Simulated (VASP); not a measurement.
# CaSnF6 (Fm-3m) in VASP: single point with r2SCAN+rVV10

Aim: the single point of CaSnF6 with r2SCAN+rVV10.

All numbers are computed with VASP 6.6.1; they aren't measurements. Logs are shortened: lines on timing, memory, paths and dates and some standing lists are left out, and cuts for length are marked.

### Step 1. Starting point

Symmetry: Fm-3m, No. 225, cubic system. Conventional cell: a = 8.402 Å, b = 8.402 Å, c = 8.402 Å, α = 90.00°, β = 90.00°, γ = 90.00°. Around Ca (site symmetry m-3m) lie 6 F at 2.24 Å. Sn (site symmetry m-3m) has 6 F at 1.97 Å as nearest neighbours. F (site symmetry 4mm) is surrounded by 1 Sn at 1.97 Å and 1 Ca at 2.24 Å.

The cell comes from a database or a generator and needn't be the stable form of this composition.

### Step 2. Single point, r2SCAN+rVV10

Contents of POSCAR:

```
CaSnF6
1.0
    0.0000000000      4.2009908474      4.2009908474
    4.2009908474      0.0000000000      4.2009908474
    4.2009908474      4.2009908474      0.0000000000
Ca Sn F
1 1 6
Direct
    0.0000000000      0.0000000000      0.0000000000
    0.5000000000      0.5000000000      0.5000000000
    0.7339590796      0.7339590796      0.2660409204
    0.7339590796      0.2660409204      0.7339590796
    0.2660409204      0.2660409204      0.7339590796
    0.2660409204      0.7339590796      0.7339590796
    0.7339590796      0.2660409204      0.2660409204
    0.2660409204      0.7339590796      0.2660409204
```

Contents of INCAR.step1:

```
PREC = Accurate
ENCUT = 520
ISMEAR = -1
SIGMA = 0.03
LREAL = F
LASPH = T
NELM = 100
NBANDS = 43
GGA = PE
ALGO = Normal
EDIFF = 1E-4
LWAVE = T
LCHARG = F
```

Contents of INCAR.step2:

```
PREC = Accurate
ENCUT = 520
EDIFF = 1E-6
ISMEAR = -1
SIGMA = 0.03
LREAL = F
LASPH = T
NELM = 100
ALGO = Normal
ISIF = 2
LWAVE = F
LCHARG = F
METAGGA = R2SCAN
LMIXTAU = T
LUSE_VDW = T
IVDW_NL = 2
BPARAM = 11.95
CPARAM = 0.0093
NBANDS = 43
ISTART = 1
```

Contents of KPOINTS:

```
regular mesh
0
Gamma
  6 6 6
```

Potentials or basis: VASP PAW PBE potentials, release 64 (Ca_sv, Sn_d, F).

Launch:

```
$ cat potpaw_PBE.64/Ca_sv/POTCAR potpaw_PBE.64/Sn_d/POTCAR potpaw_PBE.64/F/POTCAR > POTCAR
$ cp INCAR.step1 INCAR
$ mpirun -np 1 vasp_std > vasp.out
$ cp INCAR.step2 INCAR
$ mpirun -np 1 vasp_std > vasp.out
```

OUTCAR:

```text
PREC = Accurate
   ENCUT = 520
   EDIFF = 1E-6
   ISMEAR = -1
   LREAL = F
   LASPH = T
   NELM = 100
   ISIF = 2
   METAGGA = R2SCAN
   IVDW_NL = 2
   BPARAM = 11.95
   ISTART = 1

 ion  position               nearest neighbor table
   1  0.000  0.000  0.000-   3 2.24   4 2.24   5 2.24   6 2.24   7 2.24   8 2.24
   2  0.500  0.500  0.500-   3 1.97   4 1.97   5 1.97   6 1.97   7 1.97   8 1.97
   3  0.734  0.734  0.266-   2 1.97   1 2.24
   4  0.734  0.266  0.734-   2 1.97   1 2.24
   5  0.266  0.266  0.734-   2 1.97   1 2.24
   6  0.266  0.734  0.734-   2 1.97   1 2.24
   7  0.734  0.266  0.266-   2 1.97   1 2.24
   8  0.266  0.734  0.266-   2 1.97   1 2.24

  LATTYP: Found a face centered cubic cell.
 ALAT       =     8.4019816948

  Lattice vectors:

 A1 = (   0.0000000000,   4.2009908474,   4.2009908474)
 A2 = (   4.2009908474,   0.0000000000,   4.2009908474)
 A3 = (   4.2009908474,   4.2009908474,   0.0000000000)

Analysis of symmetry for initial positions (statically):
=====================================================================
 Subroutine PRICEL returns:
 Original cell was already a primitive cell.

 Routine SETGRP: Setting up the symmetry group for a
 face centered cubic supercell.

 Subroutine GETGRP returns: Found 48 space group operations
 (whereof 48 operations were pure point group operations)
 out of a pool of 48 trial point group operations.

The static configuration has the point symmetry O_h .

Analysis of symmetry for dynamics (positions and initial velocities):
=====================================================================
 Subroutine PRICEL returns:
 Original cell was already a primitive cell.

 Routine SETGRP: Setting up the symmetry group for a
 face centered cubic supercell.

 Subroutine GETGRP returns: Found 48 space group operations
 (whereof 48 operations were pure point group operations)
 out of a pool of 48 trial point group operations.

The dynamic configuration has the point symmetry O_h .

 Subroutine INISYM returns: Found 48 space group operations
 (whereof 48 operations are pure point group operations),
 and found     1 'primitive' translations

[... 100 lines left out ...]
   NSW    =      0    number of steps for IOM
   IBRION =     -1    ionic relax: 0-MD 1-quasi-New 2-CG
   NFREE  =      0    steps in history (QN), initial steepest desc. (CG)
   ISIF   =      2    stress and relaxation
   ISYM   =      2    0-nonsym 1-usesym 2-fastsym
   POTIM  = 0.5000    time-step for ionic-motion
   TEBEG  =    0.0;   TEEND  =   0.0 temperature during run
   PSTRESS=    0.0 pullay stress
   NELECT =      66.0000    total number of electrons
   NUPDOWN=      -1.0000    fix difference up-down
   EMIN   =  10.00;   EMAX   =-10.00  energy-range for DOS
   EFERMI =   0.00;   METHOD = LEGACY
   ISMEAR =    -1;   SIGMA  =   0.03  broadening in eV -4-tet -1-fermi 0-gaus
   EFERMI_NEDOS =   21; number of points for ismear=-14 and -15
   IALGO  =     38    algorithm
   IMIX   =      4    mixing-type and parameters
     AMIX     =   0.40;   BMIX     =  1.00
     AMIX_MAG =   1.60;   BMIX_MAG =  1.00
  volume/ion in A,a.u.               =      18.54       125.08
  Fermi-wavevector in a.u.,A,eV,Ry     =   1.249955  2.362073 21.257576  1.562388
  Thomas-Fermi vector in A             =   2.383972
   LORBIT       =      0    0 simple, 1 ext, 2 COOP (PROOUT), +10 PAW based schemes
   METAGGA = R2SCAN    functional components
   LHFCALC =     F    Hartree Fock is set to
   AEXX    =    0.0000 exact exchange contribution
   IVDW_NL    =     2    kernel type
   BPARAM     =11.9500
   IVDW    =     0    specifies the selected vdW correction
   LEPSILON=     F    determine dielectric tensor
   LRPA    =     F    only Hartree local field effects (RPA)
 non-spin polarized calculation
  energy-cutoff  :      520.00
  volume of cell :      148.28
 maximum number of plane-waves:      4017
 NGX is ok and might be reduce to    48
   NGX = 23   NGY = 23   NGZ = 23

 number of electron      65.9999975 magnetization

 Free energy of the ion-electron system (eV)
  ---------------------------------------------------
  ext. energy  EPLUGINS =         0.00000000
  ---------------------------------------------------
  free energy    TOTEN  =       -74.35186842 eV

  energy without entropy =      -74.35186842  energy(sigma->0) =      -74.35186842

 E-fermi :  -3.1243     XC(G=0):  -8.2101

 val. band max:       -3.9044733038   @ k =   0.0000   0.0000   0.0000
 cond. band min:       2.7431783666   @ k =   0.0000   0.0000   0.0000
 fundamental gap:      6.6476516704
 Fermi energy:        -3.1242916904

 k-point     1 :       0.0000    0.0000    0.0000
  band No.  band energies     occupation
      1     -40.6247      2.00000
      2     -25.5976      2.00000
      3     -25.5976      2.00000
      4     -25.4001      2.00000
      5     -25.0352      2.00000
      6     -25.0352      2.00000
[... 725 lines left out ...]
     42       9.1799      0.00000
     43       9.5112      0.00000

------------------------ aborting loop because EDIFF is reached ----------------------------------------

  FORCE on cell =-STRESS in cart. coord.  units (eV):
  Direction    XX          YY          ZZ          XY          YZ          ZX
  --------------------------------------------------------------------------------------
  -------------------------------------------------------------------------------------
  Total        0.6747615      0.6747615      0.6747615     -0.0000000     -0.0000000      0.0000000
  in kB        7.2908080      7.2908080      7.2908080     -0.0000000     -0.0000000      0.0000000
  external PRESSURE =       7.2908080 kB  Pullay stress =       0.0000000 kB

 VOLUME and BASIS-vectors are now :
 -----------------------------------------------------------------------------
  energy-cutoff  :      520.00
  volume of cell :      148.28
      direct lattice vectors                 reciprocal lattice vectors
     0.000000000  4.200990847  4.200990847    -0.119019540  0.119019540  0.119019540
     4.200990847  0.000000000  4.200990847     0.119019540 -0.119019540  0.119019540
     4.200990847  4.200990847  0.000000000     0.119019540  0.119019540 -0.119019540

 POSITION                                       TOTAL-FORCE (eV/Angst)
 -----------------------------------------------------------------------------------
      0.00000      0.00000      0.00000         0.000000     -0.000000      0.000000
      4.20099      4.20099      4.20099        -0.000000     -0.000000     -0.000000
      4.20099      4.20099      6.16671         0.000000     -0.000000      0.121128
      4.20099      6.16671      4.20099         0.000000      0.121128      0.000000
      4.20099      4.20099      2.23527         0.000000     -0.000000     -0.121128
      6.16671      4.20099      4.20099         0.121128     -0.000000      0.000000
      2.23527      4.20099      4.20099        -0.121128     -0.000000      0.000000
      4.20099      2.23527      4.20099         0.000000     -0.121128      0.000000
 -----------------------------------------------------------------------------------
    total drift:                                0.000000      0.000000     -0.000000

  FREE ENERGIE OF THE ION-ELECTRON SYSTEM (eV)
  ---------------------------------------------------
  free  energy   TOTEN  =       -74.3518684193 eV

  energy  without entropy=      -74.3518684193  energy(sigma->0) =      -74.35186842
```

Wall time 11 min (1 thread of Intel Xeon Platinum 8259CL at 2.50GHz (Skylake/Cascade Lake), shared host); peak memory 0.8 GiB.

What came out:

```yaml
Free_energy: -74.3519 eV
Pressure: 0.7 GPa
Largest_force: 0.121 eV/Å
Band_gap_on_the_k_mesh: 6.65 eV, direct
```

Forces on the atoms (eV/Å):
```
Ca   0.000  0.000  0.000
Sn   0.000  0.000  0.000
F    0.000  0.000  0.121
F    0.000  0.121  0.000
F    0.000  0.000 -0.121
F    0.121  0.000  0.000
F   -0.121  0.000  0.000
F    0.000 -0.121  0.000
```

Caveat: the PAW data sets were made with another functional, which shifts forces and pressure a little; spin-orbit coupling is left out, which moves the levels of the heavy elements.
